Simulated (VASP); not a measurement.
# Sr2TaGaO6: the band gap up a ladder of functionals, part 4 of 5

Wanted: bands and gap of Sr2TaGaO6 from one functional after another. The start is a cell from a database of measured crystal structures.

VASP 6.6.1, plane waves and PAW; the level of theory is named at each step.

So far, least gap on mesh and path (eV): step 2 (bands, level LDA, k 4×4×4) 3.93; step 3 (bands, level r2SCAN, k 4×4×4) 4.53; step 4 (bands, level TB-mBJ, k 4×4×4) 5.28; step 5 (bands, level LAK, k 4×4×4) 4.77; step 6 (bands, level TPSS, k 4×4×4) 4.14.

## Step 8: Bands with HSE06, k 4×4×4

This step: HSE06; plane waves and PAW (Sr_sv, Ta_pv, Ga_d, O) (VASP 6.6.1).

HSE06 mixes in a quarter of exact exchange at short range, at far higher cost; in semiconductors this cures much of the gap error, while metals seldom gain.

The input, INCAR:

```
SYSTEM = Sr2TaGaO6
PREC = Accurate
ENCUT = 520
EDIFF = 1E-06
NELM = 100
ISMEAR = 0
SIGMA = 0.02
LREAL = .FALSE.
ALGO = Normal
LHFCALC = .TRUE.
AEXX = 0.25
GGA = PE
HFSCREEN = 0.2
LASPH = .TRUE.
NBANDS = 50
PRECFOCK = Fast
LORBIT = 11
LWAVE = .FALSE.
LCHARG = .FALSE.
KPAR = 8
```

The input, POSCAR:

```
Sr2TaGaO6
1.0
   -2.7876950000      2.7876950000      3.9474500000
    2.7876950000     -2.7876950000      3.9474500000
    2.7876950000      2.7876950000     -3.9474500000
Sr Ta Ga O
2 1 1 6
Direct
    0.7500000000      0.2500000000      0.5000000000
    0.2500000000      0.7500000000      0.5000000000
    0.5000000000      0.5000000000      0.0000000000
    0.0000000000      0.0000000000      0.0000000000
    0.2499000000      0.2499000000      0.0000000000
    0.7501000000      0.7501000000      0.0000000000
    0.2327000000      0.2671000000      0.4998000000
    0.2671000000      0.7673000000      0.0344000000
    0.7673000000      0.7329000000      0.5002000000
    0.7329000000      0.2327000000      0.9656000000
```

The input, KPOINTS:

```
Automatic mesh
0
Gamma
4 4 4
0 0 0
```

The input, KPOINTS_OPT:

```
Line mode
6
Line-mode
Reciprocal
  0.00000000   0.00000000   0.00000000 GAMMA
  0.00000000   0.00000000   0.50000000 X

  0.00000000   0.00000000   0.50000000 X
 -0.24936026   0.24936026   0.50000000 Y

 -0.24936026   0.24936026   0.50000000 Y
 -0.37468013   0.37468013   0.37468013 S

 -0.37468013   0.37468013   0.37468013 S
  0.00000000   0.00000000   0.00000000 GAMMA

  0.00000000   0.00000000   0.00000000 GAMMA
  0.50000000   0.50000000  -0.50000000 Z

  0.50000000   0.50000000  -0.50000000 Z
  0.37468013   0.62531987  -0.37468013 S1

  0.37468013   0.62531987  -0.37468013 S1
  0.00000000   0.50000000   0.00000000 N

  0.00000000   0.50000000   0.00000000 N
  0.25000000   0.25000000   0.25000000 P

  0.25000000   0.25000000   0.25000000 P
  0.50000000   0.50000000  -0.24936026 Y1

  0.50000000   0.50000000  -0.24936026 Y1
  0.50000000   0.50000000  -0.50000000 Z

  0.00000000   0.00000000   0.50000000 X
  0.25000000   0.25000000   0.25000000 P
```

The projector-augmented-wave data sets are Sr_sv, Ta_pv, Ga_d and O (PBE family, release 64).

The WAVECAR or CHGCAR of an earlier step is read.

Run with:

```bash
> mpirun -np 8 vasp_std
```

Log:

```text
[banner, memory and clock lines left out]
running    8 mpi-ranks, on    1 nodes
[...]
[... a notice as in an earlier step ...]

 LDA part: xc-table for (Slater+PW92), standard interpolation
 found WAVECAR, reading the header
 POSCAR, INCAR and KPOINTS ok, starting setup
[...]
reading WAVECAR
 the WAVECAR file was read successfully
 initial charge from wavefunction
 entering main loop
       N       E                     dE             d eps       ncg     rms          rms(c)
DAV:   1    -0.911416623691E+02   -0.91142E+02   -0.51217E+00  1990   0.211E+01    0.582E+00
DAV:   2    -0.910418396876E+02    0.99823E-01   -0.50453E-01  1912   0.718E+00    0.348E+00
DAV:   3    -0.910312065446E+02    0.10633E-01   -0.17741E-01  1846   0.238E+00    0.177E+00
DAV:   4    -0.910305111499E+02    0.69539E-03   -0.12676E-02  1792   0.732E-01    0.101E+00
[...]
DAV:   8    -0.910285978293E+02    0.20385E-04   -0.43546E-05  1920   0.410E-02    0.137E-01
DAV:   9    -0.910285929881E+02    0.48413E-05   -0.87552E-06  1712   0.209E-02    0.827E-02
DAV:  10    -0.910285922573E+02    0.73078E-06   -0.29389E-06  1416   0.127E-02
   1 F= -.91028592E+02 E0= -.91028592E+02  d E =-.151472E-43
 Start KPOINTS_OPT (optional k-point list driver)
k-point batch [1-14\66]
       N       E                     dE             ncg
DAV:   1     0.310503526941E+04   -0.20127E+05     1606
DAV:   2    -0.931778273656E+04   -0.12423E+05     1520
DAV:   3    -0.113678864660E+05   -0.20501E+04     1822
DAV:   4    -0.115262137491E+05   -0.15833E+03     1850
[...]
DAV:   8    -0.115336946612E+05   -0.32849E-03     2032
DAV:   9    -0.115336946754E+05   -0.14252E-04     1736
DAV:  10    -0.115336946762E+05   -0.74561E-06     1040
[...]
k-point batch [57-66\66]
       N       E                     dE             ncg
DAV:   1     0.106324257521E+05   -0.18489E+05     1140
DAV:   2     0.160552344474E+04   -0.90269E+04     1120
DAV:   3     0.199841031166E+03   -0.14057E+04     1286
DAV:   4     0.103623461675E+03   -0.96218E+02     1392
DAV:   5     0.991984485822E+02   -0.44250E+01     1640
DAV:   6     0.990196363015E+02   -0.17881E+00     1528
```

Elapsed: 81 min, on 8 MPI ranks of Intel Xeon 6975P-C (Granite Rapids), shared host.

The run was cut off at its time limit.

More ranks or a longer limit would be the way on.

## Step 9: Bands with LDA + SOC

This step: LDA, spin-orbit coupling; plane waves and PAW (Sr_sv, Ta_pv, Ga_d, O) (VASP 6.6.1).

Spin-orbit coupling needs spinors and the noncollinear program, where each band holds one electron.

The input, INCAR:

```
SYSTEM = Sr2TaGaO6
PREC = Accurate
ENCUT = 520
EDIFF = 1E-06
NELM = 100
ISMEAR = 0
SIGMA = 0.02
LREAL = .FALSE.
ALGO = Normal
GGA = CA
LNONCOLLINEAR = .TRUE.
MAGMOM = 0 0 0 0 0 0 0 0 0 0 0 0 0 0 0 0 0 0 0 0 0 0 0 0 0 0 0 0 0 0
NBANDS = 100
GGA_COMPAT = .FALSE.
LASPH = .TRUE.
LSORBIT = .TRUE.
LMAXMIX = 4
LORBIT = 11
LWAVE = .FALSE.
LCHARG = .FALSE.
KPAR = 8
```

POSCAR is that of step 8.

The input, KPOINTS:

```
Automatic mesh
0
Gamma
5 5 5
0 0 0
```

KPOINTS_OPT, as its differences from that of step 8:

```diff
@@ -1,3 +1,3 @@
 Line mode
-6
+12
 Line-mode
```

Run with:

```bash
> mpirun -np 8 vasp_ncl
```

Log:

```text
[... set-up lines as in an earlier step ...]
 entering main loop
       N       E                     dE             d eps       ncg     rms          rms(c)
DAV:   1     0.107751677116E+04    0.10775E+04   -0.37415E+04  4796   0.201E+03
DAV:   2     0.100842271794E+03   -0.97667E+03   -0.90973E+03  4680   0.623E+02
DAV:   3    -0.821892831962E+02   -0.18303E+03   -0.17688E+03  5120   0.215E+02
DAV:   4    -0.952471291894E+02   -0.13058E+02   -0.12925E+02  5252   0.619E+01
[...]
DAV:  12    -0.846353570746E+02   -0.28822E-05   -0.27235E-04  5732   0.109E-01    0.359E-02
DAV:  13    -0.846353569438E+02    0.13082E-06   -0.35259E-05  6336   0.335E-02    0.148E-02
DAV:  14    -0.846353562781E+02    0.66563E-06   -0.39929E-06  5756   0.135E-02
   1 F= -.84635356E+02 E0= -.84635356E+02  d E =-.157698E-35  mag=    -0.0000    -0.0000    -0.0000
 Start KPOINTS_OPT (optional k-point list driver)
k-point batch [1-21\132]
       N       E                     dE             ncg
DAV:   1     0.937307586681E+04   -0.19901E+05     4788
DAV:   2    -0.105091299569E+05   -0.19882E+05     4688
DAV:   3    -0.140624061184E+05   -0.35533E+04     5032
DAV:   4    -0.143819880586E+05   -0.31958E+03     5856
[...]
DAV:   9    -0.144017898964E+05   -0.69349E-04     6204
DAV:  10    -0.144017899006E+05   -0.42000E-05     4132
DAV:  11    -0.144017899010E+05   -0.38896E-06     3268
[...]
k-point batch [127-132\132]
       N       E                     dE             ncg
DAV:   1     0.328577704390E+05   -0.96602E+04     1376
DAV:   2     0.272241947405E+05   -0.56336E+04     1328
DAV:   3     0.262149820084E+05   -0.10092E+04     1448
DAV:   4     0.261242321326E+05   -0.90750E+02     1680
[...]
DAV:   8     0.261182950813E+05   -0.29372E-03     1920
DAV:   9     0.261182950633E+05   -0.18023E-04     1784
DAV:  10     0.261182950624E+05   -0.88229E-06     1144
```

It took 5.7 min on 8 MPI ranks; peak memory 7.5 GiB; 46 min of CPU time.

Parts of OUTCAR (step 9):

```text
  Total       -3.7589950     -3.7589950     -3.5547044      0.0000001      0.0000000      0.0000000
  in kB      -49.0812024    -49.0812024    -46.4137793      0.0000012      0.0000000      0.0000000
  external PRESSURE =     -48.1920614 kB  Pullay stress =       0.0000000 kB

 POSITION                                       TOTAL-FORCE (eV/Angst)
 -----------------------------------------------------------------------------------
     -0.00000      2.78770      1.97372         0.000000     -0.000000      0.000000
      2.78770     -0.00000      1.97372         0.000000     -0.000000      0.000000
      0.00000      0.00000      3.94745         0.000000     -0.000000     -0.000000
      0.00000      0.00000      0.00000         0.000000     -0.000000      0.000000
      0.00000      0.00000      1.97294         0.000000     -0.000000     -0.075332
      0.00000      0.00000      5.92196         0.000000     -0.000000      0.075332
      1.48919      1.29739      0.00000         0.011394     -0.091537      0.000000
      1.49030     -1.29851      3.94745         0.091537      0.011394     -0.000000
      1.29851      1.49030      3.94745        -0.011394      0.091537     -0.000000
      1.29739      4.08620      0.00000        -0.091537     -0.011394      0.000000
 -----------------------------------------------------------------------------------
    total drift:                               -0.000000     -0.000000      0.000000

  FREE ENERGIE OF THE ION-ELECTRON SYSTEM (eV)
  ---------------------------------------------------
  free  energy   TOTEN  =       -84.6353562781 eV

  energy  without entropy=      -84.6353562781  energy(sigma->0) =      -84.63535628

 magnetization (x)
# of ion       s       p       d       tot
------------------------------------------
    1        0.000  -0.000  -0.000  -0.000
    2        0.000  -0.000  -0.000  -0.000
    3        0.000  -0.000   0.000  -0.000
    4        0.000   0.000  -0.000  -0.000
    5       -0.000  -0.000   0.000  -0.000
    6       -0.000   0.000   0.000  -0.000
    7        0.000   0.000   0.000   0.000
    8        0.000  -0.000   0.000  -0.000
    9        0.000   0.000   0.000   0.000
   10        0.000  -0.000   0.000  -0.000
--------------------------------------------------
tot         -0.000  -0.000  -0.000  -0.000

 magnetization (y)
# of ion       s       p       d       tot
------------------------------------------
    1        0.000  -0.000   0.000  -0.000
    2        0.000  -0.000   0.000  -0.000
    3        0.000   0.000   0.000   0.000
    4        0.000   0.000   0.000   0.000
    5        0.000   0.000   0.000   0.000
    6        0.000   0.000   0.000   0.000
    7       -0.000   0.000   0.000  -0.000
    8       -0.000   0.000   0.000   0.000
    9       -0.000   0.000   0.000  -0.000
   10        0.000   0.000   0.000   0.000
--------------------------------------------------
tot         -0.000   0.000   0.000   0.000

 magnetization (z)
# of ion       s       p       d       tot
------------------------------------------
    1       -0.000   0.000  -0.000   0.000
    2       -0.000   0.000  -0.000   0.000
    3        0.000  -0.000  -0.000   0.000
    4        0.000  -0.000  -0.000  -0.000
    5       -0.000   0.000   0.000   0.000
    6       -0.000   0.000   0.000   0.000
    7        0.000   0.000   0.000   0.000
    8        0.000   0.000   0.000   0.000
    9        0.000   0.000   0.000   0.000
   10        0.000   0.000   0.000   0.000
--------------------------------------------------
tot          0.000   0.000  -0.000   0.000

[... 1 part as in an earlier step ...]

[... 2 further parts left out ...]
[key lines of the parts left out:]
E-fermi :   3.0548
```

At this level the cell is under a tension of 4.8 GPa, so at these settings it is away from equilibrium.

The electronic bands at the labelled points (eV, zero at the valence-band top; v1 is the highest filled band, c1 the lowest empty one):

```csv
point,v4,v3,v2,v1,c1,c2,c3,c4
Γ,-0.01,-0.01,0.00,0.00,3.81,3.81,3.83,3.83
0.45 of the way,-0.47,-0.47,-0.03,-0.03,3.94,3.94,4.32,4.32
X,-0.93,-0.93,-0.08,-0.08,4.07,4.07,4.68,4.68
0.45 of the way,-0.98,-0.98,-0.17,-0.17,4.17,4.17,4.72,4.72
Y,-0.55,-0.55,-0.53,-0.53,4.42,4.42,4.59,4.59
0.45 of the way,-0.78,-0.78,-0.38,-0.38,4.33,4.33,4.69,4.69
S,-0.75,-0.75,-0.30,-0.30,4.23,4.23,4.79,4.79
0.45 of the way,-0.41,-0.41,-0.31,-0.31,4.19,4.19,4.29,4.29
Γ,-0.01,-0.01,0.00,0.00,3.81,3.81,3.83,3.83
0.55 of the way,-0.59,-0.59,-0.08,-0.08,3.99,3.99,4.49,4.49
Z,-0.89,-0.89,-0.10,-0.10,4.08,4.08,4.87,4.87
0.45 of the way,-0.89,-0.89,-0.15,-0.15,4.13,4.13,4.88,4.88
S1,-0.75,-0.75,-0.30,-0.30,4.23,4.23,4.79,4.79
0.45 of the way,-0.59,-0.59,-0.47,-0.47,4.27,4.27,4.54,4.54
N,-0.48,-0.48,-0.38,-0.38,4.19,4.19,4.31,4.31
0.45 of the way,-0.62,-0.62,-0.55,-0.55,4.32,4.32,4.46,4.46
P,-0.56,-0.56,-0.55,-0.55,4.43,4.43,4.59,4.59
0.45 of the way,-0.78,-0.78,-0.30,-0.30,4.23,4.23,4.74,4.74
Y1,-0.55,-0.55,-0.53,-0.53,4.42,4.42,4.59,4.59
0.45 of the way,-1.01,-1.01,-0.23,-0.23,4.22,4.22,4.82,4.82
Z,-0.89,-0.89,-0.10,-0.10,4.08,4.08,4.87,4.87
jump to X,-0.93,-0.93,-0.08,-0.08,4.07,4.07,4.68,4.68
0.45 of the way,-1.02,-1.02,-0.18,-0.18,4.17,4.17,4.75,4.75
P,-0.56,-0.56,-0.55,-0.55,4.43,4.43,4.59,4.59
```

Of the projections kept (Sr, Ta, Ga, O), the largest for each band there; the rest of the weight can lie on other orbitals:

```csv
point,v4,v3,v2,v1,c1,c2,c3,c4
Γ,O 1.00,O 1.00,O 1.00,O 1.00,Ta 0.73,Ta 0.73,Ta 0.73,Ta 0.73
X,O 0.93,O 0.93,O 0.98,O 0.98,Ta 0.84,Ta 0.84,Ta 0.54,Ta 0.54
Y,O 0.96,O 0.96,O 0.96,O 0.96,Ta 0.75,Ta 0.75,Ta 0.74,Ta 0.74
S,O 0.91,O 0.91,O 0.97,O 0.97,Ta 0.79,Ta 0.79,Ta 0.69,Ta 0.69
Γ,O 1.00,O 1.00,O 1.00,O 1.00,Ta 0.73,Ta 0.73,Ta 0.73,Ta 0.73
Z,O 0.93,O 0.93,O 0.97,O 0.97,Ta 0.84,Ta 0.84,Ta 0.57,Ta 0.57
```

The gap is 3.81 eV, direct at Γ. Against LDA that is -0.13 eV, on another mesh; this run took 3.8 times the core time.

(Part 4 of 5 ends here.)

[Lines on the potential files, build, host, timing and source positions are cut from VASP's logs without a mark.]

[Logs are printed without paths, hosts, clocks, repeated set-up lines and the standing remarks that a program may print on its own settings, such as how far it seeks lower states.]

[Hosts, paths, dates, database ids (printed as entryN), source tags and the programs' standing remarks are cut or masked in the printed files.]

[A measured line is paired with the nearest computed mode of its activity, which favours agreement.]

[In band tables of VASP the shares of atoms and orbitals are scaled to a sum of 1 inside the atoms' spheres.]
